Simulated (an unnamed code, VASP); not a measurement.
## Cross-check of NiSe between VASP and the unnamed code

One calculation is typed for both programs; each brings its own data sets and cutoff. How far apart do they land? The cell comes out of the VASP series on this material, whose earlier steps may have relaxed, scaled or displaced it; both programs get it as it stands.

Main program and level: unnamed code; plane waves, with VASP 6.6.1 beside it; relaxation of cell and atoms at PBEsol.

## 1. Starting point

It takes space group P6_3/mmc (No. 194, hexagonal). Conventional cell: a = 3.653 Å, b = 3.653 Å, c = 5.103 Å, α = 90.00°, β = 90.00°, γ = 120.00°. Nearest to Se lie 6 Ni at 2.46 Å. Nearest to Ni lie 6 Se at 2.46 Å and 2 Ni at 2.55 Å. Farther neighbours and most contacts between anions are not listed.

## 2. VASP: relaxation of cell and atoms, PBEsol

The relaxed volume is the usual yardstick between codes: its relative difference is about their pressure difference at one cell divided by the bulk modulus.

Lines of VASP's logs that name or quote its potential files are left out.

INCAR

```
SYSTEM = NiSe
PREC = Accurate
ENCUT = 520
EDIFF = 1E-07
NELM = 100
ISMEAR = 0
SIGMA = 0.05
LREAL = .FALSE.
ALGO = Normal
GGA = PS
NBANDS = 26
ISPIN = 2
MAGMOM = 0 0 1 1
LASPH = .TRUE.
LMAXMIX = 4
LORBIT = 11
LWAVE = .FALSE.
LCHARG = .FALSE.
KPAR = 4
IBRION = 2
NSW = 50
ISIF = 3
EDIFFG = -0.005
```

POSCAR

```
NiSe
1.0
    3.6529905108      0.0000000000      0.0000000000
   -1.8264952554      3.1635825821      0.0000000000
    0.0000000000      0.0000000000      5.1028062074
Se Ni
2 2
Direct
    0.6666666667      0.3333333333      0.7500000000
    0.3333333333      0.6666666667      0.2500000000
    0.0000000000      0.0000000000      0.5000000000
    0.0000000000      0.0000000000      0.0000000000
```

KPOINTS

```
Automatic mesh
0
Gamma
16 16 10
0 0 0
```

Potentials, in the order of the species: Se and Ni (PBE family, release 64).

Command:

```sh
$ mpirun -np 4 vasp_std
```

Numbers of over 12 decimals in the logs are rounded to 6 here.

The program printed:

```text
[banner, memory and clock lines left out]
running    4 mpi-ranks, on    1 nodes
 distrk:  each k-point on    1 cores,    4 groups
 distr:  one band on    1 cores,    1 groups

 POSCAR found type information on POSCAR SeNi
 POSCAR found :  2 types and       4 ions
|                                                                             |
|               ----> ADVICE to this user running VASP <----                  |
|                                                                             |
|     You enforced a specific xc type in the INCAR file but a different       |
|     [... a line on the potential file left out ...]
|     I HOPE YOU KNOW WHAT YOU ARE DOING!                                     |
|                                                                             |

 LDA part: xc-table for (Slater+PW92), standard interpolation
 POSCAR, INCAR and KPOINTS ok, starting setup
 FFT: planning ... GRIDC
 FFT: planning ... GRID_SOFT
 FFT: planning ... GRID
 WAVECAR not read
 entering main loop
       N       E                     dE             d eps       ncg     rms          rms(c)
DAV:   1     0.213034201624E+03    0.21303E+03   -0.13977E+04 18816   0.138E+03
DAV:   2    -0.472258485349E+01   -0.21776E+03   -0.20175E+03 19002   0.298E+02
DAV:   3    -0.222358694625E+02   -0.17513E+02   -0.16649E+02 22808   0.945E+01
DAV:   4    -0.226606320931E+02   -0.42476E+00   -0.42275E+00 22006   0.140E+01
DAV:   5    -0.226696887651E+02   -0.90567E-02   -0.90551E-02 25462   0.208E+00    0.161E+01
DAV:   6    -0.249599525068E+02   -0.22903E+01   -0.20673E+01 20800   0.825E+01    0.192E+01
DAV:   7    -0.211516158836E+02    0.38083E+01   -0.78389E+00 22454   0.629E+01    0.459E+00
DAV:   8    -0.212000918085E+02   -0.48476E-01   -0.67302E-01 23066   0.661E+00    0.212E+00
DAV:   9    -0.211762115691E+02    0.23880E-01   -0.55103E-02 23510   0.368E+00    0.651E-01
DAV:  10    -0.211755113611E+02    0.70021E-03   -0.35538E-03 25720   0.531E-01    0.349E-01
DAV:  11    -0.211756270295E+02   -0.11567E-03   -0.15190E-03 25584   0.455E-01    0.913E-02
DAV:  12    -0.211756882516E+02   -0.61222E-04   -0.28197E-04 27382   0.210E-01    0.382E-02
DAV:  13    -0.211756874197E+02    0.83190E-06   -0.18102E-05 21026   0.428E-02    0.234E-02
DAV:  14    -0.211756841957E+02    0.32240E-05   -0.61972E-06 27868   0.307E-02    0.793E-03
DAV:  15    -0.211756843211E+02   -0.12542E-06   -0.19875E-06 21238   0.993E-03    0.226E-03
DAV:  16    -0.211756843778E+02   -0.56704E-07   -0.69170E-08 12368   0.290E-03
   1 F= -.21175684E+02 E0= -.21173529E+02  d E =-.211757E+02  mag=     0.0000
 curvature:   0.00 expect dE= 0.000E+00 dE for cont linesearch  0.000E+00
 trial: gam= 0.00000 g(F)=  0.498E-46 g(S)=  0.707E-05 ort = 0.000E+00 (trialstep = 0.100E+01)
 search vector abs. value=  0.707E-05
 bond charge predicted
       N       E                     dE             d eps       ncg     rms          rms(c)
DAV:   1    -0.211757125128E+02   -0.28192E-04   -0.51009E-04 22272   0.204E-01    0.408E-02
DAV:   2    -0.211757136105E+02   -0.10977E-05   -0.13926E-04 22226   0.220E-01    0.381E-02
DAV:   3    -0.211756910364E+02    0.22574E-04   -0.50731E-05 22446   0.151E-01    0.136E-02
DAV:   4    -0.211756881168E+02    0.29195E-05   -0.67820E-06 22758   0.275E-02    0.281E-03
DAV:   5    -0.211756879731E+02    0.14371E-06   -0.43483E-07 19728   0.937E-03    0.106E-03
DAV:   6    -0.211756879787E+02   -0.55625E-08   -0.12235E-07 11050   0.390E-03
   2 F= -.21175688E+02 E0= -.21173533E+02  d E =-.360091E-05  mag=     0.0000
 trial-energy change:   -0.000004  1 .order   -0.000005   -0.000007   -0.000002
 step:   1.4841(harm=  1.4841)  dis= 0.00000  next Energy=   -21.175690 (dE=-0.525E-05)
 reached required accuracy - stopping structural energy minimisation
```

OUTCAR, selected parts (step 2):

```text
ion  position               nearest neighbor table
   1  0.667  0.333  0.750-   3 2.46   4 2.46   3 2.46   4 2.46   3 2.46   4 2.46
   2  0.333  0.667  0.250-   3 2.46   4 2.46   3 2.46   4 2.46   3 2.46   4 2.46
   3  0.000  0.000  0.500-   1 2.46   2 2.46   2 2.46   1 2.46   1 2.46   2 2.46   4 2.55   4 2.55

  LATTYP: Found a hexagonal cell.
 ALAT       =     3.6529905108
 C/A-ratio  =     1.3968846052

 Subroutine GETGRP returns: Found 24 space group operations
 (whereof 12 operations were pure point group operations)

The static configuration has the point symmetry D_3d.
 The point group associated with its full space group is D_6h.

 Found    180 irreducible k-points:

   k-points           NKPTS =    180   k-points in BZ     NKDIM =    180   number of bands    NBANDS=     26

   dimension x,y,z NGX =    28 NGY =   28 NGZ =   40
   dimension x,y,z NGXF=    56 NGYF=   56 NGZF=   80

   ENCUT  =  520.0 eV  38.22 Ry    6.18 a.u.   6.79  6.79  9.49*2*pi/ulx,y,z

   NELECT =      32.0000    total number of electrons

 k-points in reciprocal lattice and weights: Automatic mesh
   0.00000000  0.00000000  0.00000000       0.000
   0.06250000  0.00000000  0.00000000       0.002
   0.12500000  0.00000000  0.00000000       0.002
   0.18750000  0.00000000  0.00000000       0.002
   0.25000000  0.00000000  0.00000000       0.002
   0.31250000  0.00000000  0.00000000       0.002
   0.37500000  0.00000000  0.00000000       0.002
   0.43750000  0.00000000  0.00000000       0.002
   0.50000000  0.00000000  0.00000000       0.001
[...]
0.37500000  0.25000000  0.50000000       0.002
   0.31250000  0.31250000  0.50000000       0.002

 average (electrostatic) potential at core
       1 -51.3637       2 -51.3637       3 -83.3579       4 -83.3579

 E-fermi :   7.8525

 spin component 1
 k-point     1 :       0.0000    0.0000    0.0000
  band No.  band energies     occupation
    ...
     11       6.3979      1.00000
     12       6.3979      1.00000
     13       6.5666      1.00000
     14       6.5666      1.00000
     15       7.7822      0.97673
     16       8.1342      0.00000
     17       9.3943      0.00000
     18       9.3943      0.00000
     19      10.4695      0.00000
     20      11.4545      0.00000
    ...

 k-point     2 :       0.0625    0.0000    0.0000
  band No.  band energies     occupation
    ...
     11       6.2648      1.00000
     12       6.4342      1.00000
     13       6.5557      1.00000
     14       6.5660      1.00000
     15       7.7675      0.99192
     16       8.2206      0.00000
     17       9.0778      0.00000
     18       9.3771      0.00000
     19      10.9070      0.00000
     20      11.7656      0.00000
    ...

 k-point     3 :       0.1250    0.0000    0.0000
  band No.  band energies     occupation
    ...
     11       6.0874      1.00000
     12       6.4793      1.00000
     13       6.5326      1.00000
     14       6.5646      1.00000
     15       7.7199      0.99991
     16       8.4182      0.00000
     17       8.5748      0.00000
     18       9.3569      0.00000
     19      11.5828      0.00000
     20      12.5427      0.00000
    ...

 k-point     4 :       0.1875    0.0000    0.0000
  band No.  band energies     occupation
    ...
     11       6.0044      1.00000
     12       6.4558      1.00000
     13       6.5071      1.00000
     14       6.5631      1.00000
     15       7.6254      1.00000
     16       8.0812      0.00000
     17       8.6110      0.00000
     18       9.3833      0.00000
     19      11.9884      0.00000
     20      13.2024      0.00000
    ...

 k-point     5 :       0.2500    0.0000    0.0000
  band No.  band energies     occupation
    ...
     12       6.3571      1.00000
     13       6.4817      1.00000
     14       6.5623      1.00000
     15       7.4593      1.00000
     16       7.6344      1.00000
     17       8.7120      0.00000
     18       9.4660      0.00000
     19      12.0061      0.00000
     20      13.4216      0.00000
     21      13.8743      0.00000
    ...

 k-point     6 :       0.3125    0.0000    0.0000
  band No.  band energies     occupation
    ...
     12       6.2212      1.00000
     13       6.4573      1.00000
     14       6.5633      1.00000
     15       7.2008      1.00000
     16       7.2739      1.00000
     17       8.7068      0.00000
     18       9.5763      0.00000
     19      11.9134      0.00000
     20      13.1547      0.00000
     21      13.4465      0.00000
    ...

  Total       -0.0098062     -0.0098062      0.0050396      0.0000000      0.0000000      0.0000000
  in kB       -0.2663713     -0.2663713      0.1368944      0.0000000      0.0000000      0.0000000
  external PRESSURE =      -0.1319494 kB  Pullay stress =       0.0000000 kB

  energy-cutoff  :      520.00
  volume of cell :       58.98
      direct lattice vectors                 reciprocal lattice vectors
     3.652828732  0.000000000  0.000000000     0.273760440  0.158055664 -0.000000000
    -1.826414366  3.163442478  0.000000000     0.000000000  0.316111327 -0.000000000
     0.000000000  0.000000000  5.104261436     0.000000000 -0.000000000  0.195914730

 POSITION                                       TOTAL-FORCE (eV/Angst)
 -----------------------------------------------------------------------------------
      1.82641      1.05448      3.82820         0.000000     -0.000000      0.000000
     -0.00000      2.10896      1.27607        -0.000000     -0.000000      0.000000
      0.00000      0.00000      2.55213         0.000000     -0.000000      0.000000
      0.00000      0.00000      0.00000         0.000000      0.000000      0.000000
 -----------------------------------------------------------------------------------
    total drift:                               -0.000000      0.000000     -0.000000

  FREE ENERGIE OF THE ION-ELECTRON SYSTEM (eV)
  ---------------------------------------------------
  free  energy   TOTEN  =       -21.1756879787 eV

  energy  without entropy=      -21.1713779313  energy(sigma->0) =      -21.17353295

 reached required accuracy - stopping structural energy minimisation

 total charge
# of ion       s       p       d       tot
------------------------------------------
    1        1.479   2.243   0.091   3.813
    2        1.479   2.243   0.091   3.813
    3        0.412   0.466   8.463   9.341
    4        0.412   0.466   8.463   9.341
--------------------------------------------------
tot          3.783   5.418  17.107  26.308

 magnetization (x)
# of ion       s       p       d       tot
------------------------------------------
    1        0.000  -0.000   0.000  -0.000
    2        0.000  -0.000   0.000  -0.000
    3        0.000   0.000   0.000   0.000
    4        0.000   0.000   0.000   0.000
--------------------------------------------------
tot          0.000   0.000   0.000   0.000

[... 3 further parts left out ...]
```

CONTCAR:

```
NiSe
   1.00000000000000
     3.6528287321490365    0.0000000000000000    0.0000000000000000
    -1.8264143660745182    3.1634424776784802    0.0000000000000000
     0.0000000000000000    0.0000000000000000    5.1042614363553964
  Se              Ni
     2     2
Direct
     0.6666666667000030    0.3333333332999970    0.7500000000000000
     0.3333333332999970    0.6666666667000030    0.2500000000000000
     0.0000000000000000    0.0000000000000000    0.5000000000000000
     0.0000000000000000    0.0000000000000000    0.0000000000000000
```

(Continued in part 2 of 2.)

[Lines on the potential files, build, host, timing and source positions are cut from VASP's logs without a mark.]

[Logs are printed without paths, hosts, clocks, repeated set-up lines and the standing remarks that a program may print on its own settings, such as how far it seeks lower states.]

[Hosts, paths, dates, database ids (printed as entryN), source tags and the programs' standing remarks are cut or masked in the printed files.]
